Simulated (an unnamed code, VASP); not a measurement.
# Li2S: VASP beside the unnamed code

Wanted: the spread between two codes on one cell, functional and k mesh. The cell is taken from a series of VASP runs on this material, whose earlier steps may have relaxed, scaled or displaced it; both programs get it as it stands.

Main program and level: unnamed code; plane waves, with VASP 6.6.1 beside it; relaxation of cell and atoms at LDA and relaxation of cell and atoms at PBE.

### Step 1. The starting structure

The structure is cubic, space group Fm-3m (No. 225). The conventional cell has a = 5.561 Å, b = 5.561 Å, c = 5.561 Å, α = 90.00°, β = 90.00°, γ = 90.00°. Nearest to S lie 8 Li at 2.41 Å. Li has 4 S at 2.41 Å nearest. Farther neighbours and most contacts between anions are not listed.

### Step 2. The unnamed code: relaxation of cell and atoms, LDA

The unnamed code runs on its default PAW (the set named soft_2) files.

The relaxed volume is the usual yardstick between codes: its relative difference is about their pressure difference at one cell divided by the bulk modulus.

The input, input.yaml:

```yaml
crystal:
  lattice:
    - [0.0, 2.7804355745, 2.7804355745]
    - [2.7804355745, 0.0, 2.7804355745]
    - [2.7804355745, 2.7804355745, 0.0]
  atoms:
    - { symbol: S, position: [0.0, 0.0, 0.0] }
    - { symbol: Li, position: [0.75, 0.75, 0.75] }
    - { symbol: Li, position: [0.25, 0.25, 0.25] }
hamiltonian:
  xc: lda
  pseudopotentials: { kind: paw }
kpoints:
  mp_grid: { grid: [12, 12, 12] }
scf:
  occupations: { method: methfessel_paxton, width: 0.15 }
relax:
  f_tol: 0.01
  max_steps: 60
  cell: { stress_tol: 0.05 }
output:
  forces: true
  stress: true
```

Started as:

```console
$ dft run input.yaml --threads 4 --pin off --max-ram 9216MiB --backend cpu --events-out ev --progress --plain --runs-dir out
```

Numbers of over 12 decimals in the logs are rounded to 6 here.

Log:

```text
Engine: dft, aarch64-unknown-linux-gnu
Pseudopotentials: kind: paw
Pseudopotential: S, paw, valence charge 6, recommended cutoff 420 eV (normal), S.paw
Pseudopotential: Li, paw, valence charge 3, recommended cutoff 420 eV (normal), Li.paw
Functional definition: SPW92
  exchange = slater_x
  correlation = pw_c
Crystal: 3 atoms, lattice volume = 42.990 Å³
Basis set: ecut = 420 eV, 869 PW (Γ)
Bands: 10, of which v1, the nominal top of the filled ones, is band 6 counted from 1 (5 counted from 0)
Symmetry: 48 space group operations
Space group: Fm-3m (ITA 225), of the structure as read, at distance tolerance 3.5e-5 Å
k-points: 72 of 1728
Non-local potential: S, projectors of the file, l = 0: 2, l = 1: 2, l = 2: 2
Non-local potential: Li, projectors of the file, l = 0: 3, l = 1: 2, l = 2: 1
PAW form: soft (Blöchl's): semilocal exchange-correlation on the pseudo side does not see the compensation charge
PAW frozen core: S, regenerated for the run's functional, and the local potential with it (the file was generated under x = pbe(κ = 0.804, μ = 0.219515), c = pbe(β = 0.066725))
PAW one-centre angular grid: S, 110 points (default); XC on 64 Gauss nodes
PAW one-centre angular grid: Li, 110 points (default); XC on 64 Gauss nodes
Initial density: superposition of atomic densities (neutral atoms: chi_scale 0, normalization atom), corrected by the library's trained network
Initial wavefunctions: pseudopotential atomic-orbital guess
Functional: x = slater, c = lda
SCF iter   1: F=—  HF=-1277.066847 eV  |F-HF|=—  |Δ(HF+E_count)|=         —  Δρ=6.23e-3  dr2=9.88e-3  ethr=1.77e-3  ⟨swp⟩=4.3  Hψ=4179  notcnv=0
preconditioner: auto → none  [insulator: Δε(μ)=3.055 eV  Ē_g=11.051 eV  σ=0.150 eV  W_gap=1.00  n_scr=8 (ndim 8)  ℏωp=16.0 eV  f_vac=0.000  D(μ)=-0.00/eV (n_scr^D=0)  ε∞_Penn≈3.1]
SCF iter   2: F=—  HF=-1277.056699 eV  |F-HF|=—  |Δ(HF+E_count)|=   1.01e-2  S|Δr|=    0.00e0  Δρ=2.72e-3  dr2=1.24e-3  ethr=8.24e-5  ⟨swp⟩=2.1  Hψ=1463  notcnv=0
SCF iter   3: F=—  HF=-1277.055024 eV  |F-HF|=—  |Δ(HF+E_count)|=   1.68e-3  S|Δr|=    0.00e0  Δρ=6.85e-4  dr2=3.65e-4  ethr=1.03e-5  ⟨swp⟩=2.0  Hψ=1149  notcnv=0
SCF iter   4: F=—  HF=-1277.054899 eV  |F-HF|=—  |Δ(HF+E_count)|=   1.25e-4  S|Δr|=    0.00e0  Δρ=1.11e-4  dr2=3.73e-6  ethr=3.04e-6  ⟨swp⟩=2.0  Hψ=937  notcnv=0
SCF iter   5: F=—  HF=-1277.054898 eV  |F-HF|=—  |Δ(HF+E_count)|=   6.61e-7  S|Δr|=    0.00e0  Δρ=1.80e-5  dr2=1.48e-7  ethr=3.11e-8  ⟨swp⟩=2.4  Hψ=1154  notcnv=0
SCF iter   6: F=-1277.054898 eV  HF=-1277.054898 eV  |F-HF|=7.05e-12  |Δ(HF+E_count)|=   5.05e-8  S|Δr|=    0.00e0  Δρ=1.33e-6  dr2=1.77e-10  ethr=8.33e-10  ⟨swp⟩=4.0  Hψ=2063  notcnv=0
SCF 1 converged in 6 iterations: F = -1277.054898 eV  dr2 = 1.77e-10
  greatest PAW one-centre occupation: 1.000 electrons in one spin orbital (limit 2), on the Li atom at site 2 (counted from 0), in its partial waves of l = 0
relax step   1: F+E_penalty+E_count = -1277.05489828 eV  Δ(F+E_penalty+E_count) = +0.000e0 eV  max|allowed force component| = 5.397e-18 eV/Å  Δτ_max = 0.0000 Å  P = +0.154 GPa  Ω = 42.990 Å³  (6 SCF iters, dr2 threshold 1.00e-7 eV, accepted)
[...]
relax step   2: F+E_penalty+E_count = -1277.05494974 eV  Δ(F+E_penalty+E_count) = -5.147e-5 eV  max|allowed force component| = 7.710e-17 eV/Å  Δτ_max = 0.0000 Å  P = +0.068 GPa  Ω = 43.069 Å³  energy of the carried Pulay correction = -3.536e-6 eV  (3 SCF iters, dr2 threshold 5.93e-8 eV, accepted)
[...]
relax step   3: F+E_penalty+E_count = -1277.05496045 eV  Δ(F+E_penalty+E_count) = -1.070e-5 eV  max|allowed force component| = 5.243e-17 eV/Å  Δτ_max = 0.0000 Å  P = +0.000 GPa  Ω = 43.133 Å³  energy of the carried Pulay correction = -6.360e-6 eV  (4 SCF iters, dr2 threshold 1.17e-8 eV, accepted)
[...]
relax step   4: F+E_penalty+E_count = -1277.05496796 eV  Δ(F+E_penalty+E_count) = -7.513e-6 eV  max|allowed force component| = 7.247e-17 eV/Å  Δτ_max = 0.0000 Å  P = +0.000 GPa  Ω = 43.133 Å³  stress off target by 5.83e-5 GPa  SCF on the basis re-selected at this cell (its energy is not comparable with the rows above)  (3 SCF iters)
basis re-selected at this cell: Δ(F+E_penalty+E_count) = -7.513e-6 eV, ΔP = -0.000 GPa vs the last step (what re-selecting the basis moved, of the pressure what is left beyond the Pulay correction that the steps carried, after the strain that the cell walked since its last selection, with what the two solves' SCF thresholds leave and, on support functions, any second-order correction that the steps lacked; it is no m [...]
SCF converged after 3 iterations
Stability not checked: this state was not tested for a lower state beside it, because cold or Methfessel-Paxton smearing, or corrected tetrahedra, fill the levels in a way that the test cannot read (fill_not_monotonic; see scf.lower_state_search)
Free energy (F): -1277.054968 eV
Harris-Foulkes:  -1277.054968 eV  (|F-HF|=6.82e-12)
Internal energy: -1277.054968 eV  (E = F + TS)
E sigma→0 (E₀):  -1277.054968 eV
Fermi energy:    4.209492 eV
Step filling:    the computed levels leave a gap of 3.1153 eV = 20.8 smearing widths at the electron count; against every level under it full and every level over it empty, smearing changes F+E_penalty+E_count by +2.16e-48 meV and its σ→0 estimate by -1.15e-46 meV
--- Per-component energies (eV) ---
  E_band       = -170.823502
  E_kinetic    = 154.205190
  E_local      = -356.393508  (includes V_loc(G=0)·N_el)
  E_nonlocal   = -36.569283
  E_hartree    = 107.238150
  E_xc         = -119.434592
  E_vxc        = -117.957095  (∫ρ·V_xc dr)
  E_paw        = -606.013406  (= ΣΔE_a)
  E_vpaw       = -28.585112  (= ΣTr[D̂ρ^β])
  E_aug_tail   = 0.000032  (compensation charges beyond the density's cutoff)
  E_ewald      = -420.240748
  E_core_change = 0.153198  (= ΣΔE_core)
  E_smearing   = 0.000000  (= −TS)
  E_closure    = 0.000000  (closes the sum)
  Σ components = -1277.054968   (vs F -1277.054968, Δ=0.00e0)
--- Forces (eV/Å), atoms counted from 1 ---
  atom   1  S      0.00000000    -0.00000000     0.00000000
  atom   2  Li     0.00000000     0.00000000     0.00000000
  atom   3  Li    -0.00000000    -0.00000000    -0.00000000
  max |Σ_I F_I| component: 3.24e-17 eV/Å
--- Stress (GPa, compression-positive) ---
        0.000058      -0.000000      -0.000000
       -0.000000       0.000058      -0.000000
       -0.000000      -0.000000       0.000058
  P = ⅓ Tr σ = 0.0001 GPa (0.001 kbar)
--- Relaxed structure (3 steps of the walk, 3 accepted, 1 SCFs on fresh bases) ---
  F+E_penalty+E_count = -1277.05496796 eV   max|allowed force component| = 7.247e-17 eV/Å   (the final SCF, on the basis selected at the relaxed cell)
  cell:  # Å, volume = 43.1329 Å³
    - [0, 2.783511, 2.783511]
    - [2.783511, 0, 2.783511]
    - [2.783511, 2.783511, 0]
  atoms:
    - { symbol: S, position: [0, 0, 0] }
    - { symbol: Li, position: [0.75, 0.75, 0.75] }
    - { symbol: Li, position: [0.25, 0.25, 0.25] }
```

Run time: 3.2 s. Hardware: 4 threads of Arm Neoverse N1, shared host; peak memory 0.33 GiB; 10 s of CPU time.

### Step 3. VASP: relaxation of cell and atoms, LDA

The same cell, functional (in two slightly different forms), mesh and smearing now go to VASP, with its own data sets and cutoff.

Lines of VASP's logs that name or quote its potential files are left out.

The input, INCAR:

```
SYSTEM = Li2S
PREC = Accurate
ENCUT = 650
EDIFF = 1E-06
NELM = 100
ISMEAR = 1
SIGMA = 0.15
LREAL = .FALSE.
ALGO = Normal
GGA = CA
NBANDS = 12
LORBIT = 11
LWAVE = .FALSE.
LCHARG = .FALSE.
KPAR = 4
IBRION = 2
NSW = 50
ISIF = 3
EDIFFG = -0.006
```

The input, POSCAR:

```
Li2S
1.0
    0.0000000000      2.7804355745      2.7804355745
    2.7804355745      0.0000000000      2.7804355745
    2.7804355745      2.7804355745      0.0000000000
S Li
1 2
Direct
    0.0000000000      0.0000000000      0.0000000000
    0.7500000000      0.7500000000      0.7500000000
    0.2500000000      0.2500000000      0.2500000000
```

The input, KPOINTS:

```
Automatic mesh
0
Gamma
12 12 12
0 0 0
```

PAW data sets: S and Li_sv (LDA family, release 64).

Started as:

```console
$ mpirun -np 4 vasp_std
```

Log:

```text
[banner, memory and clock lines left out]
running    4 mpi-ranks, on    1 nodes
 distrk:  each k-point on    1 cores,    4 groups
 distr:  one band on    1 cores,    1 groups

 POSCAR found type information on POSCAR S Li
 POSCAR found :  2 types and       3 ions
 LDA part: xc-table for (Slater(with rela. corr.)+CA(PZ))
 , standard interpolation
 POSCAR, INCAR and KPOINTS ok, starting setup
 FFT: planning ... GRIDC
 FFT: planning ... GRID_SOFT
 FFT: planning ... GRID
 WAVECAR not read
 entering main loop
       N       E                     dE             d eps       ncg     rms          rms(c)
DAV:   1     0.488324809271E+02    0.48832E+02   -0.61716E+03  1728   0.113E+03
DAV:   2    -0.600430335047E+01   -0.54837E+02   -0.52049E+02  2088   0.223E+02
DAV:   3    -0.131688716900E+02   -0.71646E+01   -0.71203E+01  3248   0.532E+01
DAV:   4    -0.133459438531E+02   -0.17707E+00   -0.17699E+00  2348   0.114E+01
DAV:   5    -0.133496303657E+02   -0.36865E-02   -0.36863E-02  2648   0.133E+00    0.405E+00
DAV:   6    -0.130492129667E+02    0.30042E+00   -0.49070E-01  2024   0.294E+00    0.299E+00
DAV:   7    -0.130149330187E+02    0.34280E-01   -0.12314E-01  2472   0.160E+00    0.169E+00
DAV:   8    -0.130138593009E+02    0.10737E-02   -0.21756E-02  2360   0.871E-01    0.628E-01
DAV:   9    -0.130135104239E+02    0.34888E-03   -0.81539E-04  2356   0.167E-01    0.385E-01
DAV:  10    -0.130134762417E+02    0.34182E-04   -0.30322E-04  1892   0.105E-01    0.102E-01
DAV:  11    -0.130134732148E+02    0.30269E-05   -0.38827E-05  2240   0.463E-02    0.593E-02
DAV:  12    -0.130134731414E+02    0.73403E-07   -0.37955E-06  2148   0.150E-02
   1 F= -.13013473E+02 E0= -.13013738E+02  d E =-.130135E+02
 curvature:   0.00 expect dE= 0.000E+00 dE for cont linesearch  0.000E+00
 trial: gam= 0.00000 g(F)=  0.554E-47 g(S)=  0.136E-05 ort = 0.000E+00 (trialstep = 0.100E+01)
 search vector abs. value=  0.136E-05
 reached required accuracy - stopping structural energy minimisation
```

Hardware: 4 MPI ranks of Intel Xeon 6975P-C (Granite Rapids), shared host.

OUTCAR, selected parts (step 3):

```text
ion  position               nearest neighbor table
   1  0.000  0.000  0.000-   2 2.41   2 2.41   2 2.41   3 2.41   3 2.41   3 2.41   3 2.41   2 2.41

  LATTYP: Found a face centered cubic cell.
 ALAT       =     5.5608711490

 Subroutine GETGRP returns: Found 48 space group operations
 (whereof 48 operations were pure point group operations)

The static configuration has the point symmetry O_h .

 Found     72 irreducible k-points:

   k-points           NKPTS =     72   k-points in BZ     NKDIM =     72   number of bands    NBANDS=     12

   dimension x,y,z NGX =    36 NGY =   36 NGZ =   36
   dimension x,y,z NGXF=    72 NGYF=   72 NGZF=   72

   ENCUT  =  650.0 eV  47.77 Ry    6.91 a.u.   8.17  8.17  8.17*2*pi/ulx,y,z

   NELECT =      12.0000    total number of electrons

 k-points in reciprocal lattice and weights: Automatic mesh
   0.00000000  0.00000000  0.00000000       0.001
   0.08333333  0.00000000  0.00000000       0.005
   0.16666667  0.00000000  0.00000000       0.005
   0.25000000  0.00000000  0.00000000       0.005
   0.33333333  0.00000000  0.00000000       0.005
   0.41666667  0.00000000  0.00000000       0.005
   0.50000000  0.00000000  0.00000000       0.002
   0.08333333  0.08333333  0.00000000       0.003
   0.16666667  0.08333333  0.00000000       0.014
[...]
-0.33333333  0.50000000  0.16666667       0.007
  -0.25000000  0.50000000  0.25000000       0.003

 average (electrostatic) potential at core
       1 -87.9278       2 -64.0164       3 -64.0164

 E-fermi :   1.9043

 k-point     1 :       0.0000    0.0000    0.0000
  band No.  band energies     occupation
    ...
      2     -41.1639      2.00000
      3      -9.3139      2.00000
      4       1.8596      1.48027
      5       1.8596      1.48027
      6       1.8596      1.48027
      7       6.3111      0.00000
      8       7.8952      0.00000
      9       7.8952      0.00000
     10       7.8952      0.00000
     11      13.1742      0.00000
    ...

 k-point     2 :       0.0833    0.0000    0.0000
  band No.  band energies     occupation
    ...
      2     -41.1648      2.00000
      3      -9.2851      2.00000
      4       1.5349      2.00274
      5       1.8115      1.85628
      6       1.8115      1.85628
      7       6.5304      0.00000
      8       8.0182      0.00000
      9       8.0182      0.00000
     10       8.0924      0.00000
     11      12.5036      0.00000
    ...

 k-point     3 :       0.1667    0.0000    0.0000
  band No.  band energies     occupation
    ...
      2     -41.1677      2.00000
      3      -9.2041      2.00000
      4       0.7999      2.00000
      5       1.6886      2.06062
      6       1.6886      2.06062
      7       6.9541      0.00000
      8       8.3010      0.00000
      9       8.3010      0.00000
     10       8.6448      0.00000
     11      11.8316      0.00000
    ...

  Total        0.0053071      0.0053071      0.0053071      0.0000000      0.0000000     -0.0000000
  in kB        0.1977892      0.1977892      0.1977892      0.0000000      0.0000000     -0.0000000
  external PRESSURE =       0.1977892 kB  Pullay stress =       0.0000000 kB

  energy-cutoff  :      650.00
  volume of cell :       42.99
      direct lattice vectors                 reciprocal lattice vectors
     0.000000000  2.780435574  2.780435574    -0.179827939  0.179827939  0.179827939
     2.780435574  0.000000000  2.780435574     0.179827939 -0.179827939  0.179827939
     2.780435574  2.780435574  0.000000000     0.179827939  0.179827939 -0.179827939

 POSITION                                       TOTAL-FORCE (eV/Angst)
 -----------------------------------------------------------------------------------
      0.00000      0.00000      0.00000        -0.000000     -0.000000     -0.000000
      4.17065      4.17065      4.17065         0.000000      0.000000      0.000000
      1.39022      1.39022      1.39022        -0.000000     -0.000000     -0.000000
 -----------------------------------------------------------------------------------
    total drift:                                0.000000      0.000000      0.000000

  FREE ENERGIE OF THE ION-ELECTRON SYSTEM (eV)
  ---------------------------------------------------
  free  energy   TOTEN  =       -13.0134731414 eV

  energy  without entropy=      -13.0142681902  energy(sigma->0) =      -13.01373816

 reached required accuracy - stopping structural energy minimisation

 total charge
# of ion       s       p       d       tot
------------------------------------------
    1        1.301   2.502   0.000   3.803
    2        2.025   0.084   0.000   2.109
    3        2.025   0.084   0.000   2.109
--------------------------------------------------
tot          5.351   2.671   0.000   8.022

[... 3 further parts left out ...]
```

Methfessel-Paxton smearing is not meant for a cell with a gap.

### Step 4. Side by side

Known differences besides the potentials themselves: the two LDA forms differ slightly; both relaxations stop at a tolerance, which leaves soft axes loose, and VASP keeps its plane-wave basis; the cutoff is 420 eV in the unnamed code and 650 eV in VASP; VASP's log shows a relativistic correction to its local exchange, the unnamed code's none; the unnamed code adds a Pulay correction to the stress that steers its cell, VASP none. Total energies have different zeros and are not compared.

Both answers:

| quantity | unnamed code | VASP | difference |
| --- | --- | --- | --- |
| volume (Å³) | 43.13 | 42.99 | +0.33 % |
| edge a after relaxation, in the typed setting (Å) | 3.937 | 3.932 | +0.11 % |

The walks stopped with 0.00 GPa left in the unnamed code and 0.02 GPa in VASP; each walk ends within a tolerance, so the volume difference is uncertain by about these residues over the bulk modulus, most in soft cells.

(Continued in part 2 of 2.)

[Lines on the potential files, build, host, timing and source positions are cut from VASP's logs without a mark.]

[Logs are printed without paths, hosts, clocks, repeated set-up lines and the standing remarks that a program may print on its own settings, such as how far it seeks lower states.]

[Hosts, paths, dates, database ids (printed as entryN), source tags and the programs' standing remarks are cut or masked in the printed files.]
